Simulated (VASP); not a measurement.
## A VASP study of LaSi3Ru (SCAN): structure first, properties next

What structure and properties does SCAN give LaSi3Ru, and how near are they to the measured ones? The steps: relaxing cell and atoms (SCAN), second relaxation, density, ELF and potential (SCAN), band structure (SCAN), total and projected DOS (SCAN), vibrations at Γ (SCAN) and optical spectrum (SCAN). The start is a computed cell from the Materials Project.

Program: VASP 6.6.1. Level of theory: SCAN; plane waves and PAW (La, Si, Ru_pv). Results are calculated unless marked as measured.

Experimental background.

“Signatures of spin-glass behavior in the induced magnetic moment system PrRuSi3” (2014, arxiv:1407.5209) reports for LaRuSi3, BaNiSn3-type tetragonal, by powder X-ray diffraction, Rietveld (arc melted, annealed at 900 C): lattice constant a 4.263 ± 0.001 Å; lattice constant c 9.944 ± 0.001 Å.

## 1. Set-up

Before any relaxation, the start is as follows. The structure is tetragonal, space group I4mm (No. 107). The conventional cell has a = 4.265 Å, b = 4.265 Å, c = 9.964 Å, α = 90.00°, β = 90.00°, γ = 90.00°. Nearest to La lie 12 Si at 3.12 to 3.37 Å and 5 Ru at 3.39 to 3.42 Å. Si has 1 Ru at 2.37 Å and 4 Si at 2.65 Å and 4 La at 3.12 Å nearest. Nearest to Si lie 2 Ru at 2.38 Å and 6 Si at 2.65 to 3.02 Å and 4 La at 3.19 to 3.37 Å. Nearest to Ru lie 5 Si at 2.37 to 2.38 Å and 5 La at 3.39 to 3.42 Å. Farther neighbours are not listed.

Structure file:

```xyz
5
Lattice="0.0000 -4.2655 0.0000 -4.2655 0.0000 0.0000 2.1327 -2.1327 -4.9822" Properties=species:S:1:pos:R:3 pbc="T T T"
La    0.0000   -4.2655   -0.0070
Si   -2.1327   -2.1327   -0.8198
Si    0.0000   -2.1327   -2.3848
Si   -2.1327   -4.2655   -2.3848
Ru    0.0000   -4.2655   -3.4313
```

## 2. Relaxing cell and atoms (SCAN)

The start need not lie at this functional's minimum. ISIF = 3 frees volume, shape and positions, and EDIFFG sets the threshold on forces and stress at which the search stops. SCAN adds the kinetic-energy density; it is numerically more delicate than r2SCAN.

INCAR reads:

```
SYSTEM = LaSi3Ru
PREC = Accurate
ENCUT = 400
EDIFF = 1E-06
NELM = 100
ISMEAR = 0
SIGMA = 0.05
LREAL = .FALSE.
ALGO = Normal
METAGGA = SCAN
LASPH = .TRUE.
NBANDS = 24
LORBIT = 11
LWAVE = .FALSE.
LCHARG = .FALSE.
KPAR = 4
IBRION = 2
NSW = 60
ISIF = 3
EDIFFG = -0.01
```

POSCAR reads:

```
LaSi3Ru
1.0
    0.0000000000     -4.2654573200      0.0000000000
   -4.2654573200      0.0000000000      0.0000000000
    2.1327286600     -2.1327286600     -4.9822326100
La Si Ru
1 3 1
Direct
    0.9992937100      0.0007062900      0.0014125800
    0.4177275300      0.5822724700      0.1645449400
    0.2606647200      0.2393352800      0.4786705600
    0.7606647200      0.7393352800      0.4786705600
    0.6556503100      0.3443496900      0.6886993800
```

KPOINTS reads:

```
Automatic mesh
0
Gamma
6 6 6
0 0 0
```

The projector-augmented-wave data sets are La, Si and Ru_pv (PBE family, release 64).

The run is started by

```sh
mpirun -np 4 vasp_std
```

The log of the run:

```text
[banner, memory and clock lines left out]
running    4 mpi-ranks, on    1 nodes
 distrk:  each k-point on    1 cores,    4 groups
 distr:  one band on    1 cores,    1 groups

 POSCAR found type information on POSCAR LaSiRu
 POSCAR found :  3 types and       5 ions
|                                                                             |
|               ----> ADVICE to this user running VASP <----                  |
|                                                                             |
|     You enforced a specific xc type in the INCAR file but a different       |
|     [... a line on the potential file left out ...]
|     I HOPE YOU KNOW WHAT YOU ARE DOING!                                     |
|                                                                             |

 LDA part: xc-table for (None), standard interpolation
 POSCAR, INCAR and KPOINTS ok, starting setup
 FFT: planning ... GRIDC
 FFT: planning ... GRID_SOFT
 FFT: planning ... GRID
 WAVECAR not read
 entering main loop
       N       E                     dE             d eps       ncg     rms          rms(c)
DAV:   1     0.187223959843E+03    0.18722E+03   -0.14617E+04  1736   0.163E+03
DAV:   2    -0.808108890398E+02   -0.26803E+03   -0.25944E+03  1632   0.345E+02
DAV:   3    -0.119512984230E+03   -0.38702E+02   -0.37691E+02  2320   0.124E+02
DAV:   4    -0.121812850051E+03   -0.22999E+01   -0.22862E+01  2368   0.340E+01
DAV:   5    -0.121911738933E+03   -0.98889E-01   -0.98107E-01  2128   0.571E+00    0.189E+01
DAV:   6    -0.112387783278E+03    0.95240E+01   -0.15552E+01  2048   0.287E+01    0.634E+00
DAV:   7    -0.111719695771E+03    0.66809E+00   -0.59221E+00  2192   0.178E+01    0.492E+00
DAV:   8    -0.111661733177E+03    0.57963E-01   -0.80446E-01  2616   0.633E+00    0.177E+00
DAV:   9    -0.111658466905E+03    0.32663E-02   -0.26028E-01  2624   0.348E+00    0.677E-01
DAV:  10    -0.111660934643E+03   -0.24677E-02   -0.30529E-02  2320   0.121E+00    0.214E-01
DAV:  11    -0.111661143084E+03   -0.20844E-03   -0.44929E-03  2400   0.495E-01    0.810E-02
DAV:  12    -0.111661171460E+03   -0.28375E-04   -0.51776E-04  2456   0.180E-01    0.358E-02
DAV:  13    -0.111661179224E+03   -0.77648E-05   -0.86031E-05  2560   0.684E-02    0.137E-02
DAV:  14    -0.111661184313E+03   -0.50886E-05   -0.19042E-05  2784   0.298E-02    0.470E-03
DAV:  15    -0.111661187085E+03   -0.27720E-05   -0.32434E-06  2232   0.119E-02    0.232E-03
DAV:  16    -0.111661189313E+03   -0.22279E-05   -0.83426E-07  1432   0.864E-03    0.818E-04
DAV:  17    -0.111661190052E+03   -0.73903E-06   -0.29873E-07  1400   0.948E-03
   1 F= -.11166119E+03 E0= -.11166018E+03  d E =-.111661E+03
 curvature:   0.00 expect dE= 0.000E+00 dE for cont linesearch  0.000E+00
 trial: gam= 0.00000 g(F)=  0.334E-03 g(S)=  0.280E-01 ort = 0.000E+00 (trialstep = 0.100E+01)
 search vector abs. value=  0.283E-01
 bond charge predicted
       N       E                     dE             d eps       ncg     rms          rms(c)
DAV:   1    -0.112000353917E+03   -0.33916E+00   -0.72992E+00  1864   0.250E+01    0.614E+00
DAV:   2    -0.111892893002E+03    0.10746E+00   -0.58706E+00  1896   0.179E+01    0.390E+00
DAV:   3    -0.111654083123E+03    0.23881E+00   -0.13545E+00  2112   0.926E+00    0.818E-01
DAV:   4    -0.111657220189E+03   -0.31371E-02   -0.16996E-01  2384   0.261E+00    0.388E-01
DAV:   5    -0.111658345890E+03   -0.11257E-02   -0.45174E-02  2672   0.140E+00    0.390E-01
DAV:   6    -0.111658688080E+03   -0.34219E-03   -0.79532E-03  2400   0.543E-01    0.119E-01
DAV:   7    -0.111658966856E+03   -0.27878E-03   -0.17801E-03  2664   0.280E-01    0.867E-02
DAV:   8    -0.111659060535E+03   -0.93680E-04   -0.78306E-04  2736   0.172E-01    0.220E-02
DAV:   9    -0.111659072744E+03   -0.12209E-04   -0.11093E-04  2568   0.703E-02    0.115E-02
DAV:  10    -0.111659077879E+03   -0.51354E-05   -0.33188E-05  2608   0.359E-02    0.399E-03
DAV:  11    -0.111659080448E+03   -0.25692E-05   -0.26807E-06  1848   0.114E-02    0.193E-03
DAV:  12    -0.111659081006E+03   -0.55780E-06   -0.44243E-07  1376   0.710E-03
   2 F= -.11165908E+03 E0= -.11165818E+03  d E =0.210905E-02
[... from here on, the cycles between the ionic steps are left out ...]
   3 F= -.11166801E+03 E0= -.11166705E+03  d E =-.681524E-02
   4 F= -.11166800E+03 E0= -.11166704E+03  d E =-.681188E-02
   5 F= -.11166858E+03 E0= -.11166769E+03  d E =-.573099E-03
   6 F= -.11166872E+03 E0= -.11166788E+03  d E =-.722254E-03
   7 F= -.11166873E+03 E0= -.11166788E+03  d E =-.723426E-03
   8 F= -.11166869E+03 E0= -.11166783E+03  d E =-.691873E-03
   9 F= -.11166873E+03 E0= -.11166788E+03  d E =-.726234E-03
  10 F= -.11166876E+03 E0= -.11166791E+03  d E =-.322691E-04
  11 F= -.11166878E+03 E0= -.11166792E+03  d E =-.485647E-04
 curvature:  -1.00 expect dE=-0.129E-04 dE for cont linesearch -0.557E-08
 trial: gam= 0.28747 g(F)=  0.123E-04 g(S)=  0.524E-06 ort =-0.540E-06 (trialstep = 0.122E+01)
 search vector abs. value=  0.169E-04
 bond charge predicted
       N       E                     dE             d eps       ncg     rms          rms(c)
DAV:   1    -0.111668762686E+03    0.14614E-04   -0.19875E-03  1864   0.417E-01    0.247E-02
DAV:   2    -0.111668795608E+03   -0.32922E-04   -0.20201E-04  2000   0.110E-01    0.151E-02
DAV:   3    -0.111668792337E+03    0.32712E-05   -0.33033E-05  2328   0.515E-02    0.515E-03
DAV:   4    -0.111668792766E+03   -0.42883E-06   -0.31154E-06  1696   0.128E-02
  12 F= -.11166879E+03 E0= -.11166794E+03  d E =-.160333E-04
 trial-energy change:   -0.000016  1 .order   -0.000010   -0.000016   -0.000004
 step:   1.3067(harm=  1.6002)  dis= 0.00087  next Energy=  -111.668793 (dE=-0.162E-04)
 reached required accuracy - stopping structural energy minimisation
```

Elapsed: 4.2 min, on 4 MPI ranks of Intel Xeon 6975P-C (Granite Rapids), shared host; peak memory 0.92 GiB; 17 min of CPU time.

The logs omit lines about the potential files and the build; timing stands in the text.

Parts of OUTCAR (step 2):

```text
ion  position               nearest neighbor table
   1  0.999  0.001  0.001-   2 3.12   2 3.12   2 3.12   2 3.12   3 3.19   4 3.19   4 3.19   3 3.19
                             3 3.37   4 3.37   3 3.37   4 3.37   5 3.39   5 3.39   5 3.39   5 3.39
   2  0.418  0.582  0.165-   5 2.37   3 2.65   4 2.65   3 2.65   4 2.65   1 3.12   1 3.12   1 3.12
                             1 3.12
   3  0.261  0.239  0.479-   5 2.38   5 2.38   2 2.65   2 2.65   4 3.02   4 3.02   4 3.02   4 3.02
                             1 3.19   1 3.19   1 3.37   1 3.37
   4  0.761  0.739  0.479-   5 2.38   5 2.38   2 2.65   2 2.65   3 3.02   3 3.02   3 3.02   3 3.02
                             1 3.19   1 3.19   1 3.37   1 3.37
   5  0.656  0.344  0.689-   2 2.37   3 2.38   3 2.38   4 2.38   4 2.38   1 3.39   1 3.39   1 3.39
                             1 3.39   1 3.42

  LATTYP: Found a body centered tetragonal cell.
 ALAT       =     4.2654573200
 C/A-ratio  =     2.3360836770

 Subroutine GETGRP returns: Found  8 space group operations
 (whereof  8 operations were pure point group operations)

The static configuration has the point symmetry C_4v.

 Found     30 irreducible k-points:

   k-points           NKPTS =     30   k-points in BZ     NKDIM =     30   number of bands    NBANDS=     24

   dimension x,y,z NGX =    28 NGY =   28 NGZ =   40
   dimension x,y,z NGXF=    56 NGYF=   56 NGZF=   80

   ENCUT  =  400.0 eV  29.40 Ry    5.42 a.u.   6.96  6.96  9.50*2*pi/ulx,y,z

   NELECT =      37.0000    total number of electrons

 k-points in reciprocal lattice and weights: Automatic mesh
   0.00000000  0.00000000  0.00000000       0.005
   0.16666667  0.00000000  0.00000000       0.037
   0.33333333  0.00000000  0.00000000       0.037
   0.50000000  0.00000000  0.00000000       0.019
   0.16666667  0.16666667  0.00000000       0.019
   0.33333333  0.16666667  0.00000000       0.074
   0.50000000  0.16666667 -0.00000000       0.074
  -0.33333333  0.16666667 -0.00000000       0.074
  -0.16666667  0.16666667  0.00000000       0.037
[...]
-0.16666667  0.16666667  0.33333333       0.019
   0.00000000  0.00000000  0.50000000       0.005

 average (electrostatic) potential at core
       1 -99.7184       2 -82.5322       3 -82.7039       4 -82.7039       5 -74.4762

 E-fermi :   9.5524

 k-point     1 :       0.0000    0.0000    0.0000
  band No.  band energies     occupation
    ...
     14       6.6521      2.00000
     15       7.4802      2.00000
     16       7.7474      2.00000
     17       8.7664      2.00000
     18       8.7666      2.00000
     19      10.2226      0.00000
     20      10.2226      0.00000
     21      11.4734      0.00000
     22      12.3515      0.00000
     23      12.5169      0.00000
    ...

 k-point     2 :       0.1667    0.0000    0.0000
  band No.  band energies     occupation
    ...
     14       7.3090      2.00000
     15       7.3241      2.00000
     16       7.6790      2.00000
     17       8.7606      2.00000
     18       8.8077      2.00000
     19       9.5882      0.31130
     20       9.7671      0.00000
     21      11.5579      0.00000
     22      12.4190      0.00000
     23      12.6393      0.00000
    ...

 k-point     3 :       0.3333    0.0000    0.0000
  band No.  band energies     occupation
    ...
     15       7.5562      2.00000
     16       7.7975      2.00000
     17       8.2582      2.00000
     18       8.5891      2.00000
     19       9.3713      2.00000
     20      10.0203      0.00000
     21      11.7061      0.00000
     22      12.4803      0.00000
     23      12.7554      0.00000
     24      12.8288      0.00000

  Total       -0.0038008     -0.0038008      0.0100750      0.0000000      0.0000000      0.0000000
  in kB       -0.0680969     -0.0680969      0.1805075      0.0000000      0.0000000      0.0000000
  external PRESSURE =       0.0147712 kB  Pullay stress =       0.0000000 kB

  energy-cutoff  :      400.00
  volume of cell :       89.43
      direct lattice vectors                 reciprocal lattice vectors
     0.000000000 -4.236685218  0.000000000     0.000000000 -0.236033585  0.100359867
    -4.236685218  0.000000000  0.000000000    -0.236033585  0.000000000 -0.100359867
     2.118342609 -2.118342609 -4.982071148     0.000000000  0.000000000 -0.200719735

 POSITION                                       TOTAL-FORCE (eV/Angst)
 -----------------------------------------------------------------------------------
      0.00000     -4.23669     -0.01374        -0.000000      0.000000      0.000678
     -2.11834     -2.11834     -0.81741         0.000000     -0.000000      0.004485
      0.00000     -2.11834     -2.38151         0.000000     -0.000000     -0.002580
     -2.11834     -4.23669     -2.38151        -0.000000      0.000000     -0.002580
      0.00000     -4.23669     -3.43332        -0.000000      0.000000     -0.000003
 -----------------------------------------------------------------------------------
    total drift:                                0.000544     -0.000547      0.001099

  FREE ENERGIE OF THE ION-ELECTRON SYSTEM (eV)
  ---------------------------------------------------
  free  energy   TOTEN  =      -111.6687927658 eV

  energy  without entropy=     -111.6670819457  energy(sigma->0) =     -111.66793736

 reached required accuracy - stopping structural energy minimisation

 total charge
# of ion       s       p       d       f       tot
--------------------------------------------------
    1        2.012   5.662   0.753   0.143   8.569
    2        0.785   0.874   0.000   0.000   1.658
    3        0.775   0.842   0.000   0.000   1.616
    4        0.775   0.842   0.000   0.000   1.616
    5        0.390   6.319   6.261   0.000  12.971
--------------------------------------------------
tot          4.736  14.538   7.014   0.143  26.432

[... 3 further parts left out ...]
```

This run has no spin polarisation. Its electron count is odd, so without a moment it is a metal by construction. The k-mesh is coarse for a metal. The PAW data sets were made with PBE, which is usual practice but a small mismatch for other functionals. The run keeps the 8 symmetry operations of its start, so it cannot find a distortion of lower symmetry.

Step by step:

```csv
step,energy less that of the first step (eV),largest force (eV/Å),pressure (GPa),volume (Å³)
1,0.0000,0.0603,-1.72,90.65
2,0.0021,0.1388,2.20,88.12
3,-0.0068,0.0512,0.08,89.45
4,-0.0068,0.0494,0.03,89.48
5,-0.0074,0.0274,0.02,89.45
6,-0.0075,0.0267,0.00,89.42
7,-0.0075,0.0283,0.01,89.42
8,-0.0075,0.0289,0.01,89.43
9,-0.0075,0.0266,0.01,89.42
10,-0.0076,0.0142,0.00,89.43
11,-0.0076,0.0133,-0.01,89.44
12,-0.0076,0.0045,0.00,89.43
```

```csv
"conventional cell, symmetrised",before,after,change
a (Å),4.265,4.237,-0.7 %
b (Å),4.265,4.237,-0.7 %
c (Å),9.964,9.964,-0.0 %
volume (Å³/atom),18.13,17.89,-1.3 %
```

Final coordinates:

```xyz
5
Lattice="0.0000 -4.2367 0.0000 -4.2367 0.0000 0.0000 2.1183 -2.1183 -4.9821" Properties=species:S:1:pos:R:3 pbc="T T T"
La    0.0000   -4.2367   -0.0137
Si   -2.1183   -2.1183   -0.8174
Si    0.0000   -2.1183   -2.3815
Si   -2.1183   -4.2367   -2.3815
Ru    0.0000   -4.2367   -3.4333
```

Numbers from this step:

```
electrons                       : 37
bands                           : 24
irreducible k-points            : 30
symmetry operations             : 8
free energy (TOTEN)             : -111.6688 eV
energy at zero smearing         : -111.6679 eV
Fermi energy                    : 9.552 eV
pressure                        : 0.001477 GPa
metallic                        : yes
SCF cycles over all ionic steps : 90
```

It ends with a largest force of 0.004 eV/Å and a pressure of 0.00 GPa.

(Part 1 of 5 ends here.)

[Lines on the potential files, build, host, timing and source positions are cut from VASP's logs without a mark.]

[Logs are printed without paths, hosts, clocks, repeated set-up lines and the standing remarks that a program may print on its own settings, such as how far it seeks lower states.]

[Hosts, paths, dates, database ids (printed as entryN), source tags and the programs' standing remarks are cut or masked in the printed files.]

[A measured line is paired with the nearest computed mode of its activity, which favours agreement.]

[In band tables of VASP the shares of atoms and orbitals are scaled to a sum of 1 inside the atoms' spheres.]
